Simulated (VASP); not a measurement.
# YMn2Si2 (I4/mmm) in VASP: single point with PBEsol

Aim: the single point of YMn2Si2 with PBEsol.

All numbers are computed with VASP 6.6.1; they aren't measurements. Logs are shortened: lines on timing, memory, paths and dates and some standing lists are left out, and cuts for length are marked.

## Step 1: The cell of the first run

It takes space group I4/mmm (No. 139, tetragonal). The conventional cell has a = 3.804 Å, b = 3.804 Å, c = 10.132 Å, α = 90.00°, β = 90.00°, γ = 90.00°. Y (site symmetry 4/mmm) has 10 Si at 2.95 to 3.85 Å and 8 Mn at 3.17 Å and 4 Y at 3.80 Å within 3.9 Å. Within 3.2 Å of Mn (site symmetry -4m2) lie 4 Si at 2.31 Å and 4 Mn at 2.69 Å and 4 Y at 3.17 Å. Si (site symmetry 4mm) has 4 Mn at 2.31 Å and 1 Si at 2.43 Å and 4 Y at 2.95 Å within 3.1 Å.

## Step 2: Single point, PBEsol, collinear spin, ferromagnetic start (14.66 Å³/atom)

File INCAR:

```
PREC = Accurate ; ENCUT = 520
EDIFF = 1E-6 ; ISMEAR = 0
SIGMA = 0.1 ; LREAL = False
LASPH = True ; NELM = 150
ALGO = Normal ; ISIF = 2
LWAVE = False ; LCHARG = False
ISPIN = 2 ; MAGMOM = 0 1.86 1.86 0 0
LORBIT = 11 ; LMAXMIX = 4
GGA = PS ; NBANDS = 34
KPAR = 4
```

File KPOINTS:

```
regular mesh
0
Gamma
  12 12 12
```

File POSCAR:

```
YMn2Si2
1.0
   -1.9021362214      1.9021362214      5.0661028857
    1.9021362214     -1.9021362214      5.0661028857
    1.9021362214      1.9021362214     -5.0661028857
Y Mn Si
1 2 2
Direct
    0.0000000000      0.0000000000      0.0000000000
    0.7500000000      0.2500000000      0.5000000000
    0.2500000000      0.7500000000      0.5000000000
    0.3800897361      0.3800897361      0.0000000000
    0.6199102639      0.6199102639      0.0000000000
```

Potentials or basis: VASP PAW PBE potentials, release 64 (Y_sv, Mn_pv, Si).

Run with:

```
$ cat potpaw_PBE.64/Y_sv/POTCAR potpaw_PBE.64/Mn_pv/POTCAR potpaw_PBE.64/Si/POTCAR > POTCAR
$ mpirun -np 4 vasp_std > vasp.out
```

OUTCAR:

```text
PREC = Accurate
   ENCUT = 520
   EDIFF = 1E-6
   ISMEAR = 0
   LREAL = False
   LASPH = True
   NELM = 150
   ISIF = 2
   ISPIN = 2
   LORBIT = 11
   GGA = PS

 ion  position               nearest neighbor table
   1  0.000  0.000  0.000-   5 2.95   5 2.95   5 2.95   4 2.95   5 2.95   4 2.95   4 2.95   4 2.95
                             2 3.17   2 3.17   3 3.17   3 3.17   2 3.17   3 3.17   2 3.17   3 3.17
   2  0.750  0.250  0.500-   4 2.31   5 2.31   4 2.31   5 2.31   3 2.69   3 2.69   3 2.69   3 2.69
                             1 3.17   1 3.17   1 3.17   1 3.17
   3  0.250  0.750  0.500-   4 2.31   5 2.31   4 2.31   5 2.31   2 2.69   2 2.69   2 2.69   2 2.69
                             1 3.17   1 3.17   1 3.17   1 3.17
   4  0.380  0.380  0.000-   3 2.31   2 2.31   2 2.31   3 2.31   5 2.43   1 2.95   1 2.95   1 2.95
                             1 2.95
   5  0.620  0.620  0.000-   3 2.31   2 2.31   2 2.31   3 2.31   4 2.43   1 2.95   1 2.95   1 2.95
                             1 2.95

  LATTYP: Found a body centered tetragonal cell.
 ALAT       =     3.8042724428
 C/A-ratio  =     2.6633754348

  Lattice vectors:

 A1 = (  -1.9021362214,   1.9021362214,   5.0661028857)
 A2 = (   1.9021362214,  -1.9021362214,   5.0661028857)
 A3 = (   1.9021362214,   1.9021362214,  -5.0661028857)

Analysis of symmetry for initial positions (statically):
=====================================================================
 Subroutine PRICEL returns:
 Original cell was already a primitive cell.

 Routine SETGRP: Setting up the symmetry group for a
 body centered tetragonal supercell.

 Subroutine GETGRP returns: Found 16 space group operations
 (whereof 16 operations were pure point group operations)
 out of a pool of 16 trial point group operations.

The static configuration has the point symmetry D_4h.

Analysis of symmetry for dynamics (positions and initial velocities):
=====================================================================
 Subroutine PRICEL returns:
 Original cell was already a primitive cell.

 Routine SETGRP: Setting up the symmetry group for a
 body centered tetragonal supercell.

 Subroutine GETGRP returns: Found 16 space group operations
 (whereof 16 operations were pure point group operations)
 out of a pool of 16 trial point group operations.

The dynamic configuration has the point symmetry D_4h.

Analysis of structural, dynamic, and magnetic symmetry:
=====================================================================
 Subroutine PRICEL returns:
 Original cell was already a primitive cell.

 Routine SETGRP: Setting up the symmetry group for a
[... 150 lines left out ...]

 number of electron      45.0000003 magnetization       3.2816570

 Free energy of the ion-electron system (eV)
  ---------------------------------------------------
  ext. energy  EPLUGINS =         0.00000000
  ---------------------------------------------------
  free energy    TOTEN  =       -41.04281790 eV

  energy without entropy =      -41.03133000  energy(sigma->0) =      -41.03707395

 E-fermi :   7.9613     XC(G=0): -11.9940

 val. band max:        7.9549633119   @ k =  -0.0833  -0.1667   0.0833
 cond. band min:       7.9653919663   @ k =  -0.0833   0.2500   0.0833
 fundamental gap:      0.0104286544
 Fermi energy:         7.9613244414

 spin component 1

 k-point     1 :       0.0000    0.0000    0.0000
  band No.  band energies     occupation
      1     -40.4184      1.00000
      2     -40.4184      1.00000
      3     -40.2719      1.00000
      4     -40.2545      1.00000
      5     -40.2545      1.00000
      6     -40.2318      1.00000
[... 877 lines left out ...]
     33      14.1905      0.00000
     34      15.2345      0.00000

 [... further k-points ...]

 spin component 2

 k-point     1 :       0.0000    0.0000    0.0000
  band No.  band energies     occupation
      1     -38.6002      1.00000
      2     -38.6002      1.00000
      3     -38.5356      1.00000
      4     -38.4917      1.00000
      5     -38.4226      1.00000
      6     -38.4226      1.00000
[... 877 lines left out ...]
     33      14.4920      0.00000
     34      15.3702      0.00000

 [... further k-points ...]

------------------------ aborting loop because EDIFF is reached ----------------------------------------

  FORCE on cell =-STRESS in cart. coord.  units (eV):
  Direction    XX          YY          ZZ          XY          YZ          ZX
  --------------------------------------------------------------------------------------
  -------------------------------------------------------------------------------------
  Total        2.2332126      2.2332126      2.1957190      0.0000000     -0.0000000      0.0000000
  in kB       48.8004055     48.8004055     47.9810911      0.0000000     -0.0000000      0.0000000
  external PRESSURE =      48.5273007 kB  Pullay stress =       0.0000000 kB

 VOLUME and BASIS-vectors are now :
 -----------------------------------------------------------------------------
  energy-cutoff  :      520.00
  volume of cell :       73.32
      direct lattice vectors                 reciprocal lattice vectors
    -1.902136221  1.902136221  5.066102886     0.000000000  0.262862351  0.098695193
     1.902136221 -1.902136221  5.066102886     0.262862351  0.000000000  0.098695193
     1.902136221  1.902136221 -5.066102886     0.262862351  0.262862351  0.000000000

 POSITION                                       TOTAL-FORCE (eV/Angst)
 -----------------------------------------------------------------------------------
      0.00000      0.00000      0.00000         0.000000      0.000000     -0.000000
      0.00000      1.90214      2.53305         0.000000      0.000000     -0.000000
      1.90214      0.00000      2.53305         0.000000      0.000000     -0.000000
      0.00000      0.00000      3.85115        -0.000000     -0.000000      0.017096
      0.00000      0.00000      6.28106        -0.000000     -0.000000     -0.017096
 -----------------------------------------------------------------------------------
    total drift:                                0.000000     -0.000000      0.000000

  FREE ENERGIE OF THE ION-ELECTRON SYSTEM (eV)
  ---------------------------------------------------
  free  energy   TOTEN  =       -41.0428178977 eV

  energy  without entropy=      -41.0313299989  energy(sigma->0) =      -41.03707395

 total charge

# of ion       s       p       d       f       tot
--------------------------------------------------
    1        2.194   6.447   1.129   0.049   9.819
    2        0.357   6.374   5.207   0.000  11.938
    3        0.357   6.374   5.207   0.000  11.938
    4        0.766   0.997   0.000   0.000   1.763
    5        0.766   0.997   0.000   0.000   1.763
--------------------------------------------------
tot          4.441  21.189  11.542   0.049  37.222

 magnetization (x)

# of ion       s       p       d       f       tot
--------------------------------------------------
    1       -0.007  -0.014  -0.050  -0.001  -0.072
    2        0.010   0.016   1.700   0.000   1.726
    3        0.010   0.016   1.700   0.000   1.726
    4       -0.012  -0.055   0.000   0.000  -0.067
    5       -0.012  -0.055   0.000   0.000  -0.067
--------------------------------------------------
tot         -0.011  -0.092   3.350  -0.001   3.246
```

Run time: 5.5 min. Hardware: 4 MPI ranks of AMD EPYC 9R45 (Zen 5), shared host; peak memory 0.89 GiB.

What came out:

```yaml
Free_energy: -41.0428 eV
Pressure: 4.9 GPa
Largest_force: 0.017 eV/Å
Net_moment: 3.28 μB per cell
Site_moments: Y -0.07; Mn +1.73; Si -0.07 μB
Valence_electrons_inside_the_program's_atomic_spheres: Y 9.82; Mn 11.94; Si 1.76
```

Forces in eV/Å, atoms in the order of the input:
```
Y    0.000  0.000  0.000
Mn   0.000  0.000  0.000
Mn   0.000  0.000  0.000
Si   0.000  0.000  0.017
Si   0.000  0.000 -0.017
```

Caveat: the cell stands under pressure; the PAW data sets were made with another functional, which shifts forces and pressure a little.
